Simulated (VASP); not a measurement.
# MgZn2 (Cmcm) in VASP: single point with PBEsol

Aim: the single point of MgZn2 with PBEsol.

Program: VASP 6.6.1. These are calculated values, not measurements. Logs are shortened: lines on timing, memory, paths and dates and some standing lists are left out, and cuts for length are marked.

## (1) The cell of the first run

Symmetry: Cmcm, No. 63, orthorhombic system. Conventional cell: a = 4.899 Å, b = 7.606 Å, c = 5.347 Å, α = 90.00°, β = 90.00°, γ = 90.00°. Mg (site symmetry m2m) has 11 Zn at 2.65 to 3.02 Å and 2 Mg at 3.45 Å within 3.5 Å. Zn (site symmetry m2m) has 6 Zn at 2.61 to 3.20 Å and 5 Mg at 2.65 to 2.71 Å within 3.4 Å. Within 3.4 Å of Zn (site symmetry 2/m) lie 8 Zn at 2.61 to 3.20 Å and 6 Mg at 3.00 to 3.02 Å.

## (2) Single point, PBEsol

Input file INCAR:

```
PREC = Accurate
ENCUT = 520
EDIFF = 1E-6
ISMEAR = 0
SIGMA = 0.1
LREAL = F
LASPH = T
NELM = 100
ALGO = Fast
ISIF = 2
LWAVE = F
LCHARG = T
GGA = PS
LELF = T
LVHAR = T
NBANDS = 35
```

Input file KPOINTS:

```
Automatic mesh
0
Gamma
  8 8 8
```

Input file POSCAR:

```
MgZn2
1.0
    2.4494416755     -3.8028804882      0.0000000000
    2.4494416755      3.8028804882      0.0000000000
    0.0000000000      0.0000000000      5.3465759862
Mg Zn
2 4
Direct
    0.6434980350      0.3565019650      0.7500000000
    0.3565019650      0.6434980350      0.2500000000
    0.7051522526      0.2948477474      0.2500000000
    0.0000000000      0.0000000000      0.5000000000
    0.2948477474      0.7051522526      0.7500000000
    0.0000000000      0.0000000000      0.0000000000
```

Potentials or basis: VASP PAW PBE potentials, release 64 (Mg, Zn).

Run with:

```
cat potpaw_PBE.64/Mg/POTCAR potpaw_PBE.64/Zn/POTCAR > POTCAR
mpirun -np 1 vasp_std > vasp.out
```

OUTCAR:

```text
PREC = Accurate
   ENCUT = 520
   EDIFF = 1E-6
   ISMEAR = 0
   LREAL = F
   LASPH = T
   NELM = 100
   ISIF = 2
   GGA = PS

 ion  position               nearest neighbor table
   1  0.643  0.357  0.750-   5 2.65   5 2.71   5 2.71   3 2.71   3 2.71   4 3.00   6 3.00   4 3.00
                             6 3.00   4 3.02   6 3.02   2 3.45   2 3.45
   2  0.357  0.643  0.250-   3 2.65   3 2.71   3 2.71   5 2.71   5 2.71   6 3.00   4 3.00   6 3.00
                             4 3.00   4 3.02   6 3.02   1 3.45   1 3.45
   3  0.705  0.295  0.250-   4 2.61   6 2.61   2 2.65   2 2.71   2 2.71   1 2.71   1 2.71
   4  0.000  0.000  0.500-   3 2.61   5 2.61   6 2.67   6 2.67   1 3.00   2 3.00   1 3.00   2 3.00
                             1 3.02   2 3.02
   5  0.295  0.705  0.750-   4 2.61   6 2.61   1 2.65   1 2.71   1 2.71   2 2.71   2 2.71
   6  0.000  0.000  0.000-   3 2.61   5 2.61   4 2.67   4 2.67   1 3.00   2 3.00   1 3.00   2 3.00
                             1 3.02   2 3.02

  LATTYP: Found a base centered orthorhombic cell.
 ALAT       =     4.8988833510
 B/A-ratio  =     1.5525499244
 C/A-ratio  =     1.0913866698

  Lattice vectors:

 A1 = (   2.4494416755,  -3.8028804882,   0.0000000000)
 A2 = (   2.4494416755,   3.8028804882,   0.0000000000)
 A3 = (   0.0000000000,   0.0000000000,   5.3465759862)

Analysis of symmetry for initial positions (statically):
=====================================================================
 Subroutine PRICEL returns:
 Original cell was already a primitive cell.

 Routine SETGRP: Setting up the symmetry group for a
 base centered orthorhombic supercell.

 Subroutine GETGRP returns: Found  8 space group operations
 (whereof  4 operations were pure point group operations)
 out of a pool of  8 trial point group operations.

The static configuration has the point symmetry C_2h.
 The point group associated with its full space group is D_2h.

Analysis of symmetry for dynamics (positions and initial velocities):
=====================================================================
 Subroutine PRICEL returns:
 Original cell was already a primitive cell.

 Routine SETGRP: Setting up the symmetry group for a
 base centered orthorhombic supercell.

 Subroutine GETGRP returns: Found  8 space group operations
 (whereof  4 operations were pure point group operations)
 out of a pool of  8 trial point group operations.

The dynamic configuration has the point symmetry C_2h.
 The point group associated with its full space group is D_2h.

 Subroutine INISYM returns: Found  8 space group operations
 (whereof  4 operations are pure point group operations),
 and found     1 'primitive' translations

----------------------------------------------------------------------------------------

                                     Primitive cell

  volume of cell :      99.6060

  direct lattice vectors                    reciprocal lattice vectors
     2.449441676 -3.802880488  0.000000000     0.204128151 -0.131479283  0.000000000
     2.449441676  3.802880488  0.000000000     0.204128151  0.131479283  0.000000000
     0.000000000  0.000000000  5.346575986     0.000000000  0.000000000  0.187035591

  length of vectors
     4.523457144  4.523457144  5.346575986     0.242806721  0.242806721  0.187035591

  position of ions in fractional coordinates (direct lattice)
     0.643498035  0.356501965  0.750000000
     0.356501965  0.643498035  0.250000000
     0.705152253  0.294847747  0.250000000
     0.000000000  0.000000000  0.500000000
     0.294847747  0.705152253  0.750000000
     0.000000000  0.000000000  0.000000000

  ion indices of the primitive-cell ions
   primitive index   ion index
                 1           1
                 2           2
                 3           3
                 4           4
                 5           5
                 6           6

----------------------------------------------------------------------------------------

 KPOINTS: Automatic mesh

Automatic generation of k-mesh.
 Grid dimensions read from file:
 generate k-points for:    8    8    8

 Generating k-lattice:

  Cartesian coordinates                     Fractional coordinates (reciprocal lattice)
     0.025516019 -0.016434910  0.000000000     0.125000000  0.000000000  0.000000000
     0.025516019  0.016434910  0.000000000     0.000000000  0.125000000  0.000000000
     0.000000000  0.000000000  0.023379449     0.000000000  0.000000000  0.125000000

  Length of vectors
     0.030350840  0.030350840  0.023379449

  Shift w.r.t. Gamma in fractional coordinates (k-lattice)
     0.000000000  0.000000000  0.000000000

 Subroutine IBZKPT returns following result:
 ===========================================

 Found    105 irreducible k-points:

 Following reciprocal coordinates:
            Coordinates               Weight
  0.000000  0.000000  0.000000      1.000000
  0.125000  0.000000  0.000000      4.000000
  0.250000  0.000000  0.000000      4.000000
  0.375000  0.000000  0.000000      4.000000
  0.500000  0.000000  0.000000      2.000000
  0.125000  0.125000  0.000000      2.000000
[... 16 lines left out ...]
  0.125000  0.000000  0.125000      8.000000
  0.250000  0.000000  0.125000      8.000000
 [... further k-points ...]
   k-points           NKPTS =    105   k-points in BZ     NKDIM =    105   number of bands    NBANDS=     35
   number of dos      NEDOS =    301   number of ions     NIONS =      6
   total plane-waves  NPLWV =  51840
   dimension x,y,z NGX =    36 NGY =   36 NGZ =   40
   dimension x,y,z NGXF=    72 NGYF=   72 NGZF=   80
   ions per type =               2   4
   NGX,Y,Z   is equivalent  to a cutoff of  13.23, 13.23, 12.44 a.u.
   NGXF,Y,Z  is equivalent  to a cutoff of  26.46, 26.46, 24.88 a.u.
 SYSTEM =  unknown system
   PREC   = accura    normal or accurate (medium, high low for compatibility)
   ISTART =      0    job   : 0-new  1-cont  2-samecut
   ICHARG =      2    charge: 1-file 2-atom 10-const
   ISPIN  =      1    spin polarized calculation?
   LNONCOLLINEAR =      F non collinear calculations
   LSORBIT =      F    spin-orbit coupling
   LASPH  =      T    aspherical Exc in radial PAW
   ENCUT  =  520.0 eV  38.22 Ry    6.18 a.u.   8.41  8.41  9.94*2*pi/ulx,y,z
   NELM   =    100;   NELMIN=  2; NELMDL= -5     # of ELM steps
   EDIFF  = 0.1E-05   stopping-criterion for ELM
   LREAL  =      F    real-space projection
   EDIFFG = 0.1E-04   stopping-criterion for IOM
   NSW    =      0    number of steps for IOM
   IBRION =     -1    ionic relax: 0-MD 1-quasi-New 2-CG
   NFREE  =      0    steps in history (QN), initial steepest desc. (CG)
   ISIF   =      2    stress and relaxation
   ISYM   =      2    0-nonsym 1-usesym 2-fastsym
   POTIM  = 0.5000    time-step for ionic-motion
   TEBEG  =    0.0;   TEEND  =   0.0 temperature during run
   PSTRESS=    0.0 pullay stress
   NELECT =      52.0000    total number of electrons
   NUPDOWN=      -1.0000    fix difference up-down
   EMIN   =  10.00;   EMAX   =-10.00  energy-range for DOS
   EFERMI =   0.00;   METHOD = LEGACY
   ISMEAR =     0;   SIGMA  =   0.10  broadening in eV -4-tet -1-fermi 0-gaus
   EFERMI_NEDOS =   21; number of points for ismear=-14 and -15
   IALGO  =     68    algorithm
   IMIX   =      4    mixing-type and parameters
     AMIX     =   0.40;   BMIX     =  1.00
     AMIX_MAG =   1.60;   BMIX_MAG =  1.00
  volume/ion in A,a.u.               =      16.60       112.03
  Fermi-wavevector in a.u.,A,eV,Ry     =   1.318198  2.491034 23.642122  1.737647
  Thomas-Fermi vector in A             =   2.448185
   LORBIT       =      0    0 simple, 1 ext, 2 COOP (PROOUT), +10 PAW based schemes
   GGA     = PS    functional components
   LHFCALC =     F    Hartree Fock is set to
   AEXX    =    0.0000 exact exchange contribution
   IVDW    =     0    specifies the selected vdW correction
   LEPSILON=     F    determine dielectric tensor
   LRPA    =     F    only Hartree local field effects (RPA)
 non-spin polarized calculation
 RMM-DIIS sequential band-by-band and
 Gauss-broadening in eV      SIGMA  =   0.10
  energy-cutoff  :      520.00
  volume of cell :       99.61
 maximum number of plane-waves:      2706
 NGX is ok and might be reduce to    36
   NGX = 17   NGY = 17   NGZ = 19

 number of electron      52.0000020 magnetization

 Free energy of the ion-electron system (eV)
  ---------------------------------------------------
  ext. energy  EPLUGINS =         0.00000000
  ---------------------------------------------------
  free energy    TOTEN  =        -9.67420159 eV

  energy without entropy =       -9.66882408  energy(sigma->0) =       -9.67151284

 E-fermi :   3.1177     XC(G=0): -10.6795

 val. band max:        3.1071407157   @ k =   0.5000   0.2500   0.0000
 cond. band min:       3.1350016849   @ k =   0.0000   0.0000   0.2500
 fundamental gap:      0.0278609692
 Fermi energy:         3.1176741975

 k-point     1 :       0.0000    0.0000    0.0000
  band No.  band energies     occupation
      1      -6.3773      2.00000
      2      -4.9824      2.00000
      3      -4.8383      2.00000
      4      -4.8243      2.00000
      5      -4.8053      2.00000
      6      -4.7139      2.00000
[... 27 lines left out ...]
     34       8.8337      0.00000
     35       9.4878      0.00000

 k-point     2 :       0.1250    0.0000    0.0000
  band No.  band energies     occupation
      1      -6.2493      2.00000
      2      -4.9768      2.00000
      3      -4.8425      2.00000
      4      -4.8168      2.00000
      5      -4.8048      2.00000
      6      -4.6972      2.00000
[... 27 lines left out ...]
     34       8.6064      0.00000
     35       8.8276      0.00000
[... 796 lines left out ...]
     34       8.2956      0.00000
     35       9.5461      0.00000

 k-point    24 :       0.2500    0.0000    0.1250
  band No.  band energies     occupation
      1      -5.8146      2.00000
      2      -4.9383      2.00000
      3      -4.8234      2.00000
      4      -4.8007      2.00000
      5      -4.7798      2.00000
      6      -4.6569      2.00000
[... 27 lines left out ...]
     34       8.8092      0.00000
     35       9.2593      0.00000

 [... further k-points ...]

------------------------ aborting loop because EDIFF is reached ----------------------------------------

  FORCE on cell =-STRESS in cart. coord.  units (eV):
  Direction    XX          YY          ZZ          XY          YZ          ZX
  --------------------------------------------------------------------------------------
  -------------------------------------------------------------------------------------
  Total        0.0017852      0.0757630      0.0591280      0.0000000      0.0000000      0.0000000
  in kB        0.0287151      1.2186591      0.9510819      0.0000000      0.0000000      0.0000000
  external PRESSURE =       0.7328187 kB  Pullay stress =       0.0000000 kB

 VOLUME and BASIS-vectors are now :
 -----------------------------------------------------------------------------
  energy-cutoff  :      520.00
  volume of cell :       99.61
      direct lattice vectors                 reciprocal lattice vectors
     2.449441676 -3.802880488  0.000000000     0.204128151 -0.131479283  0.000000000
     2.449441676  3.802880488  0.000000000     0.204128151  0.131479283  0.000000000
     0.000000000  0.000000000  5.346575986     0.000000000  0.000000000  0.187035591

 POSITION                                       TOTAL-FORCE (eV/Angst)
 -----------------------------------------------------------------------------------
      2.44944     -1.09141      4.00993        -0.000000      0.002119     -0.000000
      2.44944      1.09141      1.33664        -0.000000     -0.002119     -0.000000
      2.44944     -1.56034      1.33664        -0.000000      0.011529      0.000000
      0.00000      0.00000      2.67329         0.000000      0.000000     -0.000000
      2.44944      1.56034      4.00993        -0.000000     -0.011529      0.000000
      0.00000      0.00000      0.00000        -0.000000      0.000000     -0.000000
 -----------------------------------------------------------------------------------
    total drift:                                0.000000     -0.000000      0.000000

  FREE ENERGIE OF THE ION-ELECTRON SYSTEM (eV)
  ---------------------------------------------------
  free  energy   TOTEN  =        -9.6742015928 eV

  energy  without entropy=       -9.6688240802  energy(sigma->0) =       -9.67151284
```

It took 2 min on 1 thread of Intel Xeon 6975P-C (Granite Rapids), shared host; peak memory 0.43 GiB.

What came out:

* Free energy: -9.6742 eV
* Pressure: 0.1 GPa
* Largest force: 0.012 eV/Å
* Band gap on the k mesh: zero (bands 26 and 27 overlap by 2.31 eV)

Forces in eV/Å, atoms in the order of the input:
```
Mg   0.000  0.002  0.000
Mg   0.000 -0.002  0.000
Zn   0.000  0.012  0.000
Zn   0.000  0.000  0.000
Zn   0.000 -0.012  0.000
Zn   0.000  0.000  0.000
```

Stress tensor (GPa, compression positive):
```
0.00 0.00 0.00
0.00 0.12 0.00
0.00 0.00 0.10
```

Levels at points of the mesh, in eV from the Fermi level:
| k point | band 22 | band 23 | band 24 | band 25 | band 26 | band 27 | band 28 | band 29 | band 30 | band 31 |
| --- | --- | --- | --- | --- | --- | --- | --- | --- | --- | --- |
| (0.00, 0.00, 0.00) | -4.20 | -3.65 | -0.29 | -0.23 | 0.07 | 0.08 | 1.27 | 1.98 | 3.57 | 4.02 |
| (0.50, 0.00, 0.00) | -6.65 | -2.61 | -1.79 | -1.68 | -1.57 | -1.46 | 0.39 | 3.58 | 3.59 | 3.71 |
| (0.50, 0.50, 0.00) | -6.47 | -2.93 | -2.92 | -1.86 | -1.64 | -0.54 | 0.58 | 2.10 | 2.61 | 2.92 |
| (0.00, 0.00, 0.50) | -7.14 | 0.52 | 0.52 | 0.72 | 0.72 | 1.18 | 1.18 | 1.64 | 1.64 | 2.46 |
| (0.50, 0.00, 0.50) | -5.94 | -5.09 | -5.09 | -0.64 | -0.64 | 0.39 | 0.39 | 4.39 | 4.39 | 5.66 |
| (0.50, 0.50, 0.50) | -5.39 | -5.08 | -5.08 | -1.34 | -1.34 | -1.00 | -1.00 | 5.29 | 5.29 | 5.75 |

Caveat: the PAW data sets were made with another functional, which shifts forces and pressure a little.

The gap in the log of VASP goes by the Fermi energy; the results here count the filled bands.